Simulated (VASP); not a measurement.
# NbCrF6 (P1) in VASP: a series of runs

Runs on NbCrF6. Level: r2SCAN. Tasks: single point.

All numbers are computed with VASP 6.6.1; they aren't measurements. Logs are shortened: lines on timing, memory, paths and dates and some standing lists are left out, and cuts for length are marked.

## Step 1: The cell of the first run

The typed cell holds 16 atoms: a = 5.651 Å, b = 5.651 Å, c = 8.622 Å, α = 90.00°, β = 90.00°, γ = 90.00°.

## Step 2: Single point, r2SCAN, collinear spin, ferromagnetic start

Contents of POSCAR:

```
NbCrF6
1.0
    5.6510040000      0.0000000000      0.0000000000
    0.0000000000      5.6510040000      0.0000000000
    0.0000000000      0.0000000000      8.6220600000
Nb Cr F
2 2 12
Direct
   -0.0138205529     -0.0175544027      0.0115749600
    0.5182972796      0.5085998877      0.4958791750
    0.0141567764      0.0067775567      0.4796301580
    0.5043351588      0.4868338440     -0.0161214373
    0.2245264735      0.2572640189     -0.0491181922
    0.2034328767      0.7281184016      0.4846521597
    0.2908155790      0.2252166164      0.5429908862
    0.7695977564      0.3164570402      0.5681240910
    0.0061228058      0.0367368347      0.2383305150
   -0.0517253217     -0.0643248527      0.7854735411
    0.7139616252      0.7967079832      0.4224164527
    0.7278529621      0.2308793269      0.0300624213
    0.7586970386      0.7150233835      0.0458591102
    0.2878780479      0.7814186647     -0.0023776221
    0.5015391955      0.6009020698      0.7187609458
    0.4948324227      0.4368073355      0.2782745655
```

Contents of INCAR.step1:

```
PREC     = Accurate       # precision mode
ENCUT    = 520            # plane-wave cutoff, eV
ISMEAR   = -1             # smearing method
SIGMA    = 0.002          # smearing width, eV
LREAL    = Auto         
LASPH    = T              # aspherical terms in the spheres
NELM     = 150            # most SCF steps
ISPIN    = 2              # spin polarisation
MAGMOM   = 0 0 1.5 1.5 0 0 0 0 0 0 0 0 0 0 0 0 # initial moments
LMAXMIX  = 4              # l up to which the mixer works
NBANDS   = 85             # bands
GGA      = PE             # functional
ALGO     = Normal         # electronic algorithm
EDIFF    = 1E-4           # SCF threshold, eV
LWAVE    = T              # write WAVECAR
LCHARG   = F              # write CHGCAR
```

Contents of INCAR.step2:

```
PREC     = Accurate       # precision mode
ENCUT    = 520            # plane-wave cutoff, eV
EDIFF    = 1E-6           # SCF threshold, eV
ISMEAR   = -1             # smearing method
SIGMA    = 0.002          # smearing width, eV
LREAL    = Auto         
LASPH    = T              # aspherical terms in the spheres
NELM     = 150            # most SCF steps
ALGO     = Normal         # electronic algorithm
ISIF     = 2              # what is computed and relaxed
LWAVE    = F              # write WAVECAR
LCHARG   = T              # write CHGCAR
ISPIN    = 2              # spin polarisation
MAGMOM   = 0 0 1.5 1.5 0 0 0 0 0 0 0 0 0 0 0 0 # initial moments
LORBIT   = 11             # projections on sites
LMAXMIX  = 4              # l up to which the mixer works
METAGGA  = R2SCAN         # meta-GGA
LMIXTAU  = T            
LELF     = T              # ELF
LVHAR    = T            
NBANDS   = 85             # bands
ISTART   = 1
```

Contents of KPOINTS:

```
Automatic mesh
0
Gamma
  2 2 1
```

Potentials or basis: VASP PAW PBE potentials, release 64 (Nb_sv, Cr_pv, F).

Started as:

```sh
$ cat potpaw_PBE.64/Nb_sv/POTCAR potpaw_PBE.64/Cr_pv/POTCAR potpaw_PBE.64/F/POTCAR > POTCAR
$ cp INCAR.step1 INCAR
$ mpirun -np 1 vasp_std > vasp.out
$ cp INCAR.step2 INCAR
$ mpirun -np 1 vasp_std > vasp.out
```

OUTCAR:

```text
PREC = Accurate
   ENCUT = 520
   EDIFF = 1E-6
   ISMEAR = -1
   LREAL = Auto
   LASPH = T
   NELM = 150
   ISIF = 2
   ISPIN = 2
   LORBIT = 11
   METAGGA = R2SCAN
   ISTART = 1

 ion  position               nearest neighbor table
   1  0.986  0.982  0.012-  10 1.98   9 1.98  13 2.01  12 2.03  14 2.05   5 2.12
   2  0.518  0.509  0.496-   8 1.89  16 1.92  15 1.99  11 2.07   7 2.09   6 2.17
   3  0.014  0.007  0.480-   6 1.90   7 2.07   9 2.09  11 2.13   8 2.36
   4  0.504  0.487  0.984-  12 1.96  13 2.00   5 2.06  14 2.07  15 2.38
   5  0.225  0.257  0.951-   4 2.06   1 2.12
   6  0.203  0.728  0.485-   3 1.90   2 2.17
   7  0.291  0.225  0.543-   3 2.07   2 2.09
   8  0.770  0.316  0.568-   2 1.89   3 2.36
   9  0.006  0.037  0.238-   1 1.98   3 2.09
  10  0.948  0.936  0.785-   1 1.98
  11  0.714  0.797  0.422-   2 2.07   3 2.13
  12  0.728  0.231  0.030-   4 1.96   1 2.03
  13  0.759  0.715  0.046-   4 2.00   1 2.01
  14  0.288  0.781  0.998-   1 2.05   4 2.07
  15  0.502  0.601  0.719-   2 1.99   4 2.38
  16  0.495  0.437  0.278-   2 1.92

  LATTYP: Found a simple tetragonal cell.
 ALAT       =     5.6510040000
 C/A-ratio  =     1.5257571929

  Lattice vectors:

 A1 = (   5.6510040000,   0.0000000000,   0.0000000000)
 A2 = (   0.0000000000,   5.6510040000,   0.0000000000)
 A3 = (   0.0000000000,   0.0000000000,   8.6220600000)

Analysis of symmetry for initial positions (statically):
=====================================================================
 Subroutine PRICEL returns:
 Original cell was already a primitive cell.

 Routine SETGRP: Setting up the symmetry group for a
 simple tetragonal supercell.

 Subroutine GETGRP returns: Found  1 space group operations
 (whereof  1 operations were pure point group operations)
 out of a pool of 16 trial point group operations.

The static configuration has the point symmetry C_1 .

Analysis of symmetry for dynamics (positions and initial velocities):
=====================================================================
 Subroutine PRICEL returns:
 Original cell was already a primitive cell.

 Routine SETGRP: Setting up the symmetry group for a
 simple tetragonal supercell.

 Subroutine GETGRP returns: Found  1 space group operations
 (whereof  1 operations were pure point group operations)
 out of a pool of 16 trial point group operations.
[... 156 lines left out ...]
 maximum number of plane-waves:      7442
   NGX = 21   NGY = 21   NGZ = 33

 number of electron     134.0000019 magnetization       5.9997413

 Free energy of the ion-electron system (eV)
  ---------------------------------------------------
  ext. energy  EPLUGINS =         0.00000000
  ---------------------------------------------------
  free energy    TOTEN  =      -164.18992335 eV

  energy without entropy =     -164.18992335  energy(sigma->0) =     -164.18992335

 E-fermi :   1.6536     XC(G=0):  -8.5937

 val. band max:        1.5473633550   @ k =   0.5000   0.5000   0.0000
 cond. band min:       2.2250120179   @ k =   0.0000   0.0000   0.0000
 fundamental gap:      0.6776486629
 Fermi energy:         1.6535909126

 spin component 1

 k-point     1 :       0.0000    0.0000    0.0000
  band No.  band energies     occupation
      1     -57.4092      1.00000
      2     -57.1193      1.00000
      3     -44.8343      1.00000
      4     -44.7917      1.00000
      5     -44.7463      1.00000
      6     -44.7384      1.00000
[... 317 lines left out ...]
     78       3.7345      0.00000
     79       3.8028      0.00000
 Fermi energy:         1.6535909126

 spin component 2

 k-point     1 :       0.0000    0.0000    0.0000
  band No.  band energies     occupation
      1     -57.9948      1.00000
      2     -57.7269      1.00000
      3     -40.3873      1.00000
      4     -40.3171      1.00000
      5     -40.3161      1.00000
      6     -40.2744      1.00000
[... 317 lines left out ...]
     78       5.3559      0.00000
     79       5.4124      0.00000
 [bands above 79 left out]

------------------------ aborting loop because EDIFF is reached ----------------------------------------

  FORCE on cell =-STRESS in cart. coord.  units (eV):
  Direction    XX          YY          ZZ          XY          YZ          ZX
  --------------------------------------------------------------------------------------
  -------------------------------------------------------------------------------------
  Total       -7.5153127     -7.7347198    -10.2808311     -3.6438674     -1.9943221      0.9920161
  in kB      -43.7316003    -45.0083297    -59.8241498    -21.2036619    -11.6049593      5.7725408
  external PRESSURE =     -49.5213599 kB  Pullay stress =       0.0000000 kB

 VOLUME and BASIS-vectors are now :
 -----------------------------------------------------------------------------
  energy-cutoff  :      520.00
  volume of cell :      275.34
      direct lattice vectors                 reciprocal lattice vectors
     5.651004000  0.000000000  0.000000000     0.176959705  0.000000000  0.000000000
     0.000000000  5.651004000  0.000000000     0.000000000  0.176959705  0.000000000
     0.000000000  0.000000000  8.622060000     0.000000000  0.000000000  0.115981564

 POSITION                                       TOTAL-FORCE (eV/Angst)
 -----------------------------------------------------------------------------------
      5.57290      5.55180      0.09980         1.120485      0.729262     -1.777877
      2.92890      2.87410      4.27550        -2.119870      1.391297      0.352773
      0.08000      0.03830      4.13540        -0.662319      0.568683      1.388119
      2.85000      2.75110      8.48306        -0.892361      0.376158      0.120592
      1.26880      1.45380      8.19856        -0.037773     -0.088455      0.558861
      1.14960      4.11460      4.17870         0.891108     -0.739644     -0.230684
[... 8 lines left out ...]
      2.83420      3.39570      6.19720         0.088752     -0.322998     -0.668703
      2.79630      2.46840      2.39930        -0.145314      0.050091      0.437450
 -----------------------------------------------------------------------------------
    total drift:                                0.005672      0.009595     -0.010144

  FREE ENERGIE OF THE ION-ELECTRON SYSTEM (eV)
  ---------------------------------------------------
  free  energy   TOTEN  =      -164.1899233524 eV

  energy  without entropy=     -164.1899233524  energy(sigma->0) =     -164.18992335

 total charge

# of ion       s       p       d       tot
------------------------------------------
    1        2.135   6.052   1.983  10.170
    2        2.143   6.061   2.028  10.232
    3        0.200   6.132   4.044  10.376
    4        0.201   6.134   4.037  10.372
    5        1.735   4.383   0.000   6.118
    6        1.737   4.401   0.000   6.138
[... 8 lines left out ...]
   15        1.744   4.369   0.000   6.113
   16        1.748   4.369   0.000   6.116
--------------------------------------------------
tot         25.567  77.000  12.093 114.660

 magnetization (x)

# of ion       s       p       d       tot
------------------------------------------
    1       -0.004  -0.004  -0.731  -0.739
    2       -0.004  -0.004  -0.755  -0.763
    3        0.055   0.018   3.622   3.695
    4        0.058   0.016   3.620   3.693
    5       -0.000  -0.012   0.000  -0.012
    6       -0.000   0.000   0.000   0.000
[... 8 lines left out ...]
   15        0.004   0.010   0.000   0.013
   16        0.003   0.012   0.000   0.015
--------------------------------------------------
tot          0.118  -0.065   5.755   5.807
```

OSZICAR.step1:

```text
N       E                     dE             d eps       ncg     rms          rms(c)
DAV:   1     0.154366709904E+04    0.15437E+04   -0.74564E+04  1416   0.156E+03
DAV:   2     0.507057313920E+02   -0.14930E+04   -0.14139E+04  1578   0.503E+02
DAV:   3    -0.106465035579E+03   -0.15717E+03   -0.15458E+03  1760   0.171E+02
[... 15 lines left out ...]
DAV:  19    -0.103523448621E+03    0.62882E-02   -0.34105E-03  1616   0.353E-01    0.184E+00
DAV:  20    -0.103526145629E+03   -0.26970E-02   -0.74299E-03  1864   0.408E-01    0.133E+00
DAV:  21    -0.103524449121E+03    0.16965E-02   -0.20394E-03  1510   0.274E-01    0.112E+00
DAV:  22    -0.103522975616E+03    0.14735E-02   -0.13319E-03  1768   0.199E-01    0.122E+00
DAV:  23    -0.103522804081E+03    0.17154E-03   -0.59795E-04  1444   0.152E-01    0.574E-01
DAV:  24    -0.103522859908E+03   -0.55827E-04   -0.12294E-04  1012   0.723E-02
   1 F= -.10352286E+03 E0= -.10352254E+03  d E =-.641106E-03  mag=     6.1714
```

It took 32 min on 1 thread of Intel Xeon 8259CL, shared host; peak memory 0.52 GiB.

Results:

```yaml
Free_energy: -164.1899 eV
Pressure: -5.0 GPa
Largest_force: 2.560 eV/Å
Band_gap_on_the_k_mesh: 0.68 eV (least direct gap 0.70 eV)
Net_moment: 6.00 μB per cell
Site_moments: Nb -0.74, -0.76; Cr +3.69; F -0.01, +0.00, -0.03, +0.02, +0.01, -0.02 (each value once) μB
Valence_electrons_inside_the_program's_atomic_spheres: Nb 10.17, 10.23; Cr 10.38, 10.37; F 6.12, 6.14, 6.13, 6.09, 6.15, 6.11 (each value once)
```

Forces in eV/Å, atoms in the order of the input:
```
Nb   1.120  0.729 -1.778
Nb  -2.120  1.391  0.353
Cr  -0.662  0.569  1.388
Cr  -0.892  0.376  0.121
F   -0.038 -0.088  0.559
F    0.891 -0.740 -0.231
F   -0.188  0.001 -0.524
F    1.604 -1.317 -0.290
F    0.308  0.118 -1.250
F    0.123  0.227  1.436
F    0.361 -0.035  0.717
F    0.065 -0.458 -0.342
F    0.018 -0.179 -0.133
F   -0.532 -0.321  0.206
F    0.089 -0.323 -0.669
F   -0.145  0.050  0.437
```

Caveat: the k points lie up to 0.73 Å⁻¹ apart; the atoms stand as in a frame of molecular dynamics; the PAW data sets were made with another functional, which shifts forces and pressure a little; an odd mesh through Γ misses points on the zone boundary, where band edges can lie; only a ferromagnetic start was run, and an antiferromagnetic order may lie lower in energy.

## Step 3: Single point, r2SCAN, collinear spin, ferromagnetic start

Contents of POSCAR:

```
NbCrF6
1.0
    5.6510040000      0.0000000000      0.0000000000
    0.0000000000      5.6510040000      0.0000000000
    0.0000000000      0.0000000000      8.6220600000
Nb Cr F
2 2 12
Direct
   -0.0107591501     -0.0206511976     -0.0066689399
    0.4989909758      0.5228982319      0.5005648302
    0.0180321939      0.0232171133      0.5273565714
    0.5015038036      0.4789060493     -0.0021340608
    0.2144574663      0.2579718577      0.0083274763
    0.2509819494      0.7887978844      0.4578720167
    0.2353033196      0.2635991764      0.4764406650
    0.7661824341      0.2965844653      0.5320190303
   -0.0185099851      0.0275703220      0.2056469104
    0.0340470472     -0.0422225856      0.7712657996
    0.7338165041      0.7794367160      0.5465631183
    0.7314983320      0.2033267009     -0.0607627412
    0.7621300569      0.7033794349     -0.0211666354
    0.2394087847      0.7322592587      0.0251332048
    0.4578301484      0.5044059427      0.7235393862
    0.5970089563      0.4681115073      0.2959849502
```

Contents of INCAR.step1:

```
SYSTEM = NbCrF6
PREC = Accurate
ENCUT = 520
ISMEAR = -1
SIGMA = 0.002
LREAL = Auto
LASPH = .TRUE.
NELM = 150
ISPIN = 2
MAGMOM = 0 0 1.5 1.5 0 0 0 0 0 0 0 0 0 0 0 0
LMAXMIX = 4
NBANDS = 85
GGA = PE
ALGO = Normal
EDIFF = 1E-4
LWAVE = .TRUE.
LCHARG = .FALSE.
```

Contents of INCAR.step2:

```
SYSTEM = NbCrF6
PREC = Accurate
ENCUT = 520
EDIFF = 1E-6
ISMEAR = -1
SIGMA = 0.002
LREAL = Auto
LASPH = .TRUE.
NELM = 150
ALGO = Normal
ISIF = 2
LWAVE = .FALSE.
LCHARG = .TRUE.
ISPIN = 2
MAGMOM = 0 0 1.5 1.5 0 0 0 0 0 0 0 0 0 0 0 0
LORBIT = 11
LMAXMIX = 4
METAGGA = R2SCAN
LMIXTAU = .TRUE.
LELF = .TRUE.
LVHAR = .TRUE.
NBANDS = 85
ISTART = 1
```

Contents of KPOINTS:

```
Automatic mesh
0
G
  2 2 1
  0 0 0
```

Potentials or basis: VASP PAW PBE potentials, release 64 (Nb_sv, Cr_pv, F).

Started as:

```sh
$ cat potpaw_PBE.64/Nb_sv/POTCAR potpaw_PBE.64/Cr_pv/POTCAR potpaw_PBE.64/F/POTCAR > POTCAR
$ cp INCAR.step1 INCAR
$ mpirun -np 1 vasp_std > vasp.out
$ cp INCAR.step2 INCAR
$ mpirun -np 1 vasp_std > vasp.out
```

Run time: 36 min. Hardware: 1 thread of Intel Xeon 8259CL, shared host; peak memory 0.53 GiB.

The run converged. Its results:

```yaml
Free_energy: -164.6926 eV
Pressure: -0.8 GPa
Largest_force: 1.871 eV/Å
Band_gap_on_the_k_mesh: 0.48 eV (least direct gap 0.69 eV)
Net_moment: 6.00 μB per cell
Site_moments: Nb -0.76; Cr +3.67, +3.70; F -0.02, -0.01, +0.02, -0.03 (each value once) μB
Valence_electrons_inside_the_program's_atomic_spheres: Nb 10.31, 10.26; Cr 10.45, 10.35; F 6.14, 6.15, 6.13 (each value once)
```

Forces on the atoms (eV/Å):
```
Nb   0.408 -0.113 -0.188
Nb  -0.175  0.148  0.780
Cr  -1.756 -0.151 -0.626
Cr  -0.835 -0.560 -0.411
F    0.844  0.378 -0.326
F    0.350 -0.774  0.289
F    1.036  1.013 -0.011
F    0.608 -0.992  0.481
F   -0.429 -0.095  1.114
F    0.290 -0.029 -0.071
F    0.489  0.406 -0.286
F   -0.965  0.955  0.303
F   -0.178 -0.064  0.180
F    1.018 -0.540  0.003
F   -0.371  0.097 -0.162
F   -0.335  0.319 -1.068
```

Stress tensor (GPa, compression positive):
```
-2.08  0.28 -0.32
 0.28 -1.45 -0.68
-0.32 -0.68  1.22
```

Levels at points of the mesh, in eV from the valence-band top:
Spin up:
| k point | band 66 | band 67 | band 68 | band 69 | band 70 | band 71 | band 72 | band 73 | band 74 | band 75 |
| --- | --- | --- | --- | --- | --- | --- | --- | --- | --- | --- |
| (0.00, 0.00, 0.00) | -1.61 | -1.18 | -1.12 | -0.98 | -0.40 | 0.48 | 0.89 | 1.41 | 1.56 | 1.60 |
| (0.50, 0.00, 0.00) | -1.58 | -1.15 | -1.12 | -0.94 | -0.40 | 0.99 | 1.28 | 1.42 | 1.54 | 1.61 |
| (0.00, 0.50, 0.00) | -1.57 | -1.15 | -1.12 | -0.94 | -0.39 | 0.98 | 1.31 | 1.37 | 1.53 | 1.70 |
| (0.50, 0.50, 0.00) | -1.61 | -1.18 | -1.13 | -0.99 | -0.43 | 0.69 | 1.08 | 1.47 | 1.56 | 1.61 |
Spin down:
| k point | band 60 | band 61 | band 62 | band 63 | band 64 | band 65 | band 66 | band 67 | band 68 | band 69 |
| --- | --- | --- | --- | --- | --- | --- | --- | --- | --- | --- |
| (0.00, 0.00, 0.00) | -5.49 | -5.39 | -5.26 | -0.41 | -0.28 | 0.80 | 0.93 | 1.04 | 1.13 | 2.53 |
| (0.50, 0.00, 0.00) | -5.60 | -5.45 | -5.36 | -0.27 | -0.10 | 0.88 | 0.99 | 1.06 | 1.15 | 3.09 |
| (0.00, 0.50, 0.00) | -5.64 | -5.58 | -5.36 | -0.23 | -0.06 | 0.89 | 0.97 | 1.07 | 1.15 | 3.08 |
| (0.50, 0.50, 0.00) | -5.81 | -5.53 | -5.38 | -0.17 | 0.00 | 0.83 | 0.94 | 1.04 | 1.15 | 2.85 |

Caveat: the k points lie up to 0.73 Å⁻¹ apart; the atoms stand as in a frame of molecular dynamics; the PAW data sets were made with another functional, which shifts forces and pressure a little; an odd mesh through Γ misses points on the zone boundary, where band edges can lie; only a ferromagnetic start was run, and an antiferromagnetic order may lie lower in energy.
